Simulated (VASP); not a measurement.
# PdRh (R-3m) in VASP: further runs

PdRh is run at these levels: PBEsol; tasks: single point.

Everything below comes from runs of VASP 6.6.1. Logs are shortened: lines on timing, memory, paths and dates and some standing lists are left out, and cuts for length are marked.

### 1 The cell of the first run

The structure is trigonal, space group R-3m (No. 166). The conventional cell has a = 2.830 Å, b = 2.830 Å, c = 13.836 Å, α = 90.00°, β = 90.00°, γ = 120.00°. Pd (site symmetry -3m) has 6 Rh at 2.83 Å and 6 Pd at 2.83 Å within 3.7 Å. Within 3.7 Å of Rh (site symmetry -3m) lie 6 Pd at 2.83 Å and 6 Rh at 2.83 Å.

### 2 Single point, PBEsol

INCAR reads:

```
SYSTEM = PdRh
  ALGO = Normal
  EDIFF = 1E-6
  ENCUT = 520
  GGA = PS
  ISIF = 2
  ISMEAR = -1
  LASPH = .True.
  LCHARG = .True.
  LELF = .True.
  LREAL = .False.
  LVHAR = .True.
  LWAVE = .False.
  NBANDS = 20
  NELM = 60
  PREC = Accurate
  SIGMA = 0.1
```

KPOINTS reads:

```
k-points
0
Gamma
  12 12 12
  0 0 0
```

POSCAR reads:

```
PdRh
1.0
    1.4150546544      0.8169821916      4.6120575719
   -1.4150546544      0.8169821916      4.6120575719
    0.0000000000     -1.6339643729      4.6120575719
Pd Rh
1 1
Direct
    0.0000000000      0.0000000000      0.0000000000
    0.5000000000      0.5000000000      0.5000000000
```

Potentials or basis: VASP PAW PBE potentials, release 64 (Pd, Rh_pv).

Started as:

```
cat potpaw_PBE.64/Pd/POTCAR potpaw_PBE.64/Rh_pv/POTCAR > POTCAR
mpirun -np 1 vasp_std > vasp.out
```

OUTCAR:

```text
SYSTEM = PdRh
   EDIFF = 1E-6
   ENCUT = 520
   GGA = PS
   ISIF = 2
   ISMEAR = -1
   LASPH = .True.
   LREAL = .False.
   NELM = 60
   PREC = Accurate

 ion  position               nearest neighbor table
   1  0.000  0.000  0.000-   2 2.83   2 2.83   2 2.83   2 2.83   2 2.83   2 2.83
   2  0.500  0.500  0.500-   1 2.83   1 2.83   1 2.83   1 2.83   1 2.83   1 2.83

  LATTYP: Found a trigonal (rhomboedric) cell.
 ALAT       =     4.8929453934
 COS(alpha) =     0.8327232091

  Lattice vectors:

 A1 = (   1.4150546544,   0.8169821916,   4.6120575719)
 A2 = (  -1.4150546544,   0.8169821916,   4.6120575719)
 A3 = (   0.0000000000,  -1.6339643729,   4.6120575719)

Analysis of symmetry for initial positions (statically):
=====================================================================
 Subroutine PRICEL returns:
 Original cell was already a primitive cell.

 Routine SETGRP: Setting up the symmetry group for a
 trigonal (rhombohedral) supercell.

 Subroutine GETGRP returns: Found 12 space group operations
 (whereof 12 operations were pure point group operations)
 out of a pool of 12 trial point group operations.

The static configuration has the point symmetry D_3d.

Analysis of symmetry for dynamics (positions and initial velocities):
=====================================================================
 Subroutine PRICEL returns:
 Original cell was already a primitive cell.

 Routine SETGRP: Setting up the symmetry group for a
 trigonal (rhombohedral) supercell.

 Subroutine GETGRP returns: Found 12 space group operations
 (whereof 12 operations were pure point group operations)
 out of a pool of 12 trial point group operations.

The dynamic configuration has the point symmetry D_3d.

 Subroutine INISYM returns: Found 12 space group operations
 (whereof 12 operations are pure point group operations),
 and found     1 'primitive' translations

----------------------------------------------------------------------------------------

                                     Primitive cell

  volume of cell :      31.9913

  direct lattice vectors                    reciprocal lattice vectors
     1.415054654  0.816982192  4.612057572     0.353343243  0.204002816  0.072274322
    -1.415054654  0.816982192  4.612057572    -0.353343243  0.204002816  0.072274322
     0.000000000 -1.633964373  4.612057572     0.000000000 -0.408005631  0.072274322

  length of vectors
     4.892945393  4.892945393  4.892945393     0.414357543  0.414357543  0.414357542

  position of ions in fractional coordinates (direct lattice)
     0.000000000  0.000000000  0.000000000
     0.500000000  0.500000000  0.500000000

  ion indices of the primitive-cell ions
   primitive index   ion index
                 1           1
                 2           2

----------------------------------------------------------------------------------------

 KPOINTS: k-points

Automatic generation of k-mesh.
 Grid dimensions read from file:
 generate k-points for:   12   12   12

 Generating k-lattice:

  Cartesian coordinates                     Fractional coordinates (reciprocal lattice)
     0.029445270  0.017000235  0.006022860     0.083333333 -0.000000000 -0.000000000
    -0.029445270  0.017000235  0.006022860    -0.000000000  0.083333333 -0.000000000
     0.000000000 -0.034000469  0.006022860     0.000000000  0.000000000  0.083333333

  Length of vectors
     0.034529795  0.034529795  0.034529795

  Shift w.r.t. Gamma in fractional coordinates (k-lattice)
     0.000000000  0.000000000  0.000000000

 Subroutine IBZKPT returns following result:
 ===========================================

 Found    189 irreducible k-points:

 Following reciprocal coordinates:
            Coordinates               Weight
  0.000000  0.000000  0.000000      1.000000
  0.083333 -0.000000 -0.000000      6.000000
  0.166667 -0.000000  0.000000      6.000000
  0.250000 -0.000000  0.000000      6.000000
  0.333333 -0.000000 -0.000000      6.000000
  0.416667 -0.000000 -0.000000      6.000000
[... 16 lines left out ...]
  0.500000  0.166667 -0.000000     12.000000
 -0.416667  0.166667  0.000000     12.000000
 [... further k-points ...]
   k-points           NKPTS =    189   k-points in BZ     NKDIM =    189   number of bands    NBANDS=     20
   number of dos      NEDOS =    301   number of ions     NIONS =      2
   total plane-waves  NPLWV =  46656
   dimension x,y,z NGX =    36 NGY =   36 NGZ =   36
   dimension x,y,z NGXF=    72 NGYF=   72 NGZF=   72
   ions per type =               1   1
   NGX,Y,Z   is equivalent  to a cutoff of  12.23, 12.23, 12.23 a.u.
   NGXF,Y,Z  is equivalent  to a cutoff of  24.46, 24.46, 24.46 a.u.
 SYSTEM =  PdRh
   PREC   = accura    normal or accurate (medium, high low for compatibility)
   ISTART =      0    job   : 0-new  1-cont  2-samecut
   ICHARG =      2    charge: 1-file 2-atom 10-const
   ISPIN  =      1    spin polarized calculation?
   LNONCOLLINEAR =      F non collinear calculations
   LSORBIT =      F    spin-orbit coupling
   LASPH  =      T    aspherical Exc in radial PAW
   ENCUT  =  520.0 eV  38.22 Ry    6.18 a.u.   9.10  9.10  9.10*2*pi/ulx,y,z
   NELM   =     60;   NELMIN=  2; NELMDL= -5     # of ELM steps
   EDIFF  = 0.1E-05   stopping-criterion for ELM
   LREAL  =      F    real-space projection
   EDIFFG = 0.1E-04   stopping-criterion for IOM
   NSW    =      0    number of steps for IOM
   IBRION =     -1    ionic relax: 0-MD 1-quasi-New 2-CG
   NFREE  =      0    steps in history (QN), initial steepest desc. (CG)
   ISIF   =      2    stress and relaxation
   ISYM   =      2    0-nonsym 1-usesym 2-fastsym
   POTIM  = 0.5000    time-step for ionic-motion
   TEBEG  =    0.0;   TEEND  =   0.0 temperature during run
   PSTRESS=    0.0 pullay stress
   NELECT =      25.0000    total number of electrons
   NUPDOWN=      -1.0000    fix difference up-down
   EMIN   =  10.00;   EMAX   =-10.00  energy-range for DOS
   EFERMI =   0.00;   METHOD = LEGACY
   ISMEAR =    -1;   SIGMA  =   0.10  broadening in eV -4-tet -1-fermi 0-gaus
   EFERMI_NEDOS =   21; number of points for ismear=-14 and -15
   IALGO  =     38    algorithm
   IMIX   =      4    mixing-type and parameters
     AMIX     =   0.40;   BMIX     =  1.00
     AMIX_MAG =   1.60;   BMIX_MAG =  1.00
  volume/ion in A,a.u.               =      16.00       107.94
  Fermi-wavevector in a.u.,A,eV,Ry     =   1.507917  2.849551 30.937133  2.273815
  Thomas-Fermi vector in A             =   2.618440
   LORBIT       =      0    0 simple, 1 ext, 2 COOP (PROOUT), +10 PAW based schemes
   GGA     = PS    functional components
   LHFCALC =     F    Hartree Fock is set to
   AEXX    =    0.0000 exact exchange contribution
   IVDW    =     0    specifies the selected vdW correction
   LEPSILON=     F    determine dielectric tensor
   LRPA    =     F    only Hartree local field effects (RPA)
 non-spin polarized calculation
  energy-cutoff  :      520.00
  volume of cell :       31.99
 maximum number of plane-waves:       878
   NGX = 19   NGY = 19   NGZ = 19

 number of electron      25.0000004 magnetization

 Free energy of the ion-electron system (eV)
  ---------------------------------------------------
  ext. energy  EPLUGINS =         0.00000000
  ---------------------------------------------------
  free energy    TOTEN  =       -13.66502566 eV

  energy without entropy =      -13.52689510  energy(sigma->0) =      -13.59596038

 E-fermi :   8.7829     XC(G=0): -13.0760

 val. band max:        8.7772447664   @ k =   0.1667   0.1667   0.1667
 cond. band min:       8.7836326659   @ k =  -0.2500   0.5000   0.2500
 fundamental gap:      0.0063878995
 Fermi energy:         8.7828736617

 k-point     1 :       0.0000    0.0000    0.0000
  band No.  band energies     occupation
      1     -37.2537      2.00000
      2     -37.1338      2.00000
      3     -37.1338      2.00000
      4       1.9485      2.00000
      5       3.8665      2.00000
      6       6.0894      2.00000
[... 12 lines left out ...]
     19      28.6676      0.00000
     20      28.6676      0.00000

 k-point     2 :       0.0833   -0.0000   -0.0000
  band No.  band energies     occupation
      1     -37.2509      2.00000
      2     -37.1560      2.00000
      3     -37.1392      2.00000
      4       2.1665      2.00000
      5       4.0260      2.00000
      6       5.9928      2.00000
[... 12 lines left out ...]
     19      27.5913      0.00000
     20      28.3565      0.00000

 k-point     3 :       0.1667   -0.0000    0.0000
  band No.  band energies     occupation
      1     -37.2433      2.00000
      2     -37.2165      2.00000
      3     -37.1540      2.00000
      4       2.7802      2.00000
      5       4.4435      2.00000
      6       5.7544      2.00000
[... 12 lines left out ...]
     19      26.6224      0.00000
     20      26.9234      0.00000

 k-point     4 :       0.2500   -0.0000    0.0000
  band No.  band energies     occupation
      1     -37.2983      2.00000
      2     -37.2329      2.00000
      3     -37.1741      2.00000
      4       3.6330      2.00000
      5       4.8369      2.00000
      6       5.5469      2.00000
[... 12 lines left out ...]
     19      26.5069      0.00000
     20      26.6267      0.00000

 k-point     5 :       0.3333   -0.0000   -0.0000
  band No.  band energies     occupation
      1     -37.3794      2.00000
      2     -37.2226      2.00000
      3     -37.1941      2.00000
      4       4.3316      2.00000
      5       4.8063      2.00000
      6       5.3160      2.00000
[... 12 lines left out ...]
     19      25.4959      0.00000
     20      26.1972      0.00000

 k-point     6 :       0.4167   -0.0000   -0.0000
  band No.  band energies     occupation
      1     -37.4383      2.00000
      2     -37.2149      2.00000
      3     -37.2087      2.00000
      4       4.4892      2.00000
      5       4.6977      2.00000
      6       5.1729      2.00000
[... 12 lines left out ...]
     19      24.7974      0.00000
     20      24.8095      0.00000

 k-point     7 :       0.5000   -0.0000    0.0000
  band No.  band energies     occupation
      1     -37.4598      2.00000
      2     -37.2140      2.00000
      3     -37.2122      2.00000
      4       4.4706      2.00000
      5       4.6580      2.00000
      6       5.1167      2.00000
[... 12 lines left out ...]
     19      22.9727      0.00000
     20      24.7338      0.00000
[... 277 lines left out ...]
 k-point    20 :       0.2500    0.1667   -0.0000
  band No.  band energies     occupation
      1     -37.2644      2.00000
      2     -37.2368      2.00000
      3     -37.1707      2.00000
      4       3.3762      2.00000
      5       4.6733      2.00000
      6       5.5295      2.00000
[... 12 lines left out ...]
     19      24.1789      0.00000
     20      26.3416      0.00000

 k-point    21 :       0.3333    0.1667    0.0000
  band No.  band energies     occupation
      1     -37.3235      2.00000
      2     -37.2277      2.00000
      3     -37.1997      2.00000
      4       4.1161      2.00000
      5       5.0692      2.00000
      6       5.3028      2.00000
[... 12 lines left out ...]
     19      23.1779      0.00000
     20      25.3876      0.00000

 k-point    22 :       0.4167    0.1667    0.0000
  band No.  band energies     occupation
      1     -37.3791      2.00000
      2     -37.2316      2.00000
      3     -37.2186      2.00000
      4       4.7797      2.00000
      5       5.0997      2.00000
      6       5.2707      2.00000
[... 12 lines left out ...]
     19      22.4838      0.00000
     20      23.3450      0.00000

 k-point    23 :       0.5000    0.1667   -0.0000
  band No.  band energies     occupation
      1     -37.4186      2.00000
      2     -37.2561      2.00000
      3     -37.2119      2.00000
      4       5.0074      2.00000
      5       5.0538      2.00000
      6       5.2148      2.00000
[... 12 lines left out ...]
     19      21.6496      0.00000
     20      22.2465      0.00000

 k-point    24 :      -0.4167    0.1667    0.0000
  band No.  band energies     occupation
      1     -37.4329      2.00000
      2     -37.2652      2.00000
      3     -37.2094      2.00000
      4       4.8844      2.00000
      5       4.9967      2.00000
      6       5.1996      2.00000
[... 12 lines left out ...]
     19      21.8590      0.00000
     20      22.1296      0.00000

 [... further k-points ...]
[... 5 lines left out ...]
  --------------------------------------------------------------------------------------
  -------------------------------------------------------------------------------------
  Total       -4.5539370     -4.5539371     -4.5142777     -0.0000000     -0.0000000      0.0000000
  in kB     -228.0687755   -228.0687769   -226.0825698     -0.0000000     -0.0000002      0.0000000
  external PRESSURE =    -227.4067074 kB  Pullay stress =       0.0000000 kB

 VOLUME and BASIS-vectors are now :
 -----------------------------------------------------------------------------
  energy-cutoff  :      520.00
  volume of cell :       31.99
      direct lattice vectors                 reciprocal lattice vectors
     1.415054654  0.816982192  4.612057572     0.353343243  0.204002816  0.072274322
    -1.415054654  0.816982192  4.612057572    -0.353343243  0.204002816  0.072274322
     0.000000000 -1.633964373  4.612057572     0.000000000 -0.408005631  0.072274322

 POSITION                                       TOTAL-FORCE (eV/Angst)
 -----------------------------------------------------------------------------------
      0.00000      0.00000      0.00000         0.000000     -0.000000     -0.000000
      0.00000      0.00000      6.91809        -0.000000      0.000000      0.000000
 -----------------------------------------------------------------------------------
    total drift:                                0.000000     -0.000000      0.000000

  FREE ENERGIE OF THE ION-ELECTRON SYSTEM (eV)
  ---------------------------------------------------
  free  energy   TOTEN  =       -13.6650256637 eV

  energy  without entropy=      -13.5268951036  energy(sigma->0) =      -13.59596038
```

It took 74 s on 1 thread of Intel Xeon 6975P-C (Granite Rapids), shared host; peak memory 0.29 GiB.

Results:

```
Free energy : -13.6650 eV
Pressure    : -22.7 GPa
```

Caveat: the PAW data sets were made with another functional, which shifts forces and pressure a little.

### 3 Single point, PBEsol

This run uses another cell than the first one, of 16.59 Å³/atom, 1.037 times its volume.

INCAR reads:

```
SYSTEM = PdRh
PREC = Accurate
ENCUT = 520
EDIFF = 1E-7
ISMEAR = -1
SIGMA = 0.1
LREAL = .False.
LASPH = .True.
NELM = 80
ALGO = Normal
ISIF = 2
LWAVE = .False.
LCHARG = .False.
GGA = PS
NBANDS = 20
```

KPOINTS reads:

```
regular mesh
0
Gamma
  12 12 12
  0 0 0
```

POSCAR reads:

```
PdRh
1.0
    1.4323131194      0.8269463711      4.6683077202
   -1.4323131194      0.8269463711      4.6683077202
    0.0000000000     -1.6538927317      4.6683077202
Pd Rh
1 1
Direct
    0.0000000000      0.0000000000      0.0000000000
    0.5000000000      0.5000000000      0.5000000000
```

Potentials or basis: VASP PAW PBE potentials, release 64 (Pd, Rh_pv).

Started as:

```
cat potpaw_PBE.64/Pd/POTCAR potpaw_PBE.64/Rh_pv/POTCAR > POTCAR
mpirun -np 1 vasp_std > vasp.out
```

It took 1.9 min on 1 thread of Intel Xeon 6975P-C (Granite Rapids), shared host; peak memory 0.32 GiB.

It converged, with:

```yaml
Free_energy: -13.4839 eV
Pressure: -26.3 GPa
```

Stress tensor (GPa, compression positive):
```
-26.38   0.00   0.00
  0.00 -26.38   0.00
  0.00   0.00 -26.05
```

Levels at points of the mesh, in eV from the Fermi level:
| k point | band 8 | band 9 | band 10 | band 11 | band 12 | band 13 | band 14 | band 15 | band 16 | band 17 |
| --- | --- | --- | --- | --- | --- | --- | --- | --- | --- | --- |
| (0.00, 0.00, 0.00) | -2.37 | -2.30 | -2.30 | -0.96 | -0.96 | 0.24 | 0.24 | 1.02 | 6.62 | 15.73 |
| (0.50, 0.00, 0.00) | -2.26 | -1.75 | -1.64 | -0.92 | -0.19 | 0.65 | 3.18 | 3.68 | 8.23 | 8.71 |
| (0.50, 0.50, 0.00) | -2.40 | -0.21 | 0.03 | 0.27 | 0.53 | 0.69 | 1.00 | 3.11 | 6.58 | 9.77 |
| (0.50, 0.50, 0.50) | -2.34 | -2.25 | -1.87 | -1.87 | -1.21 | -1.21 | -0.40 | -0.40 | 13.28 | 13.73 |

Caveat: the PAW data sets were made with another functional, which shifts forces and pressure a little.
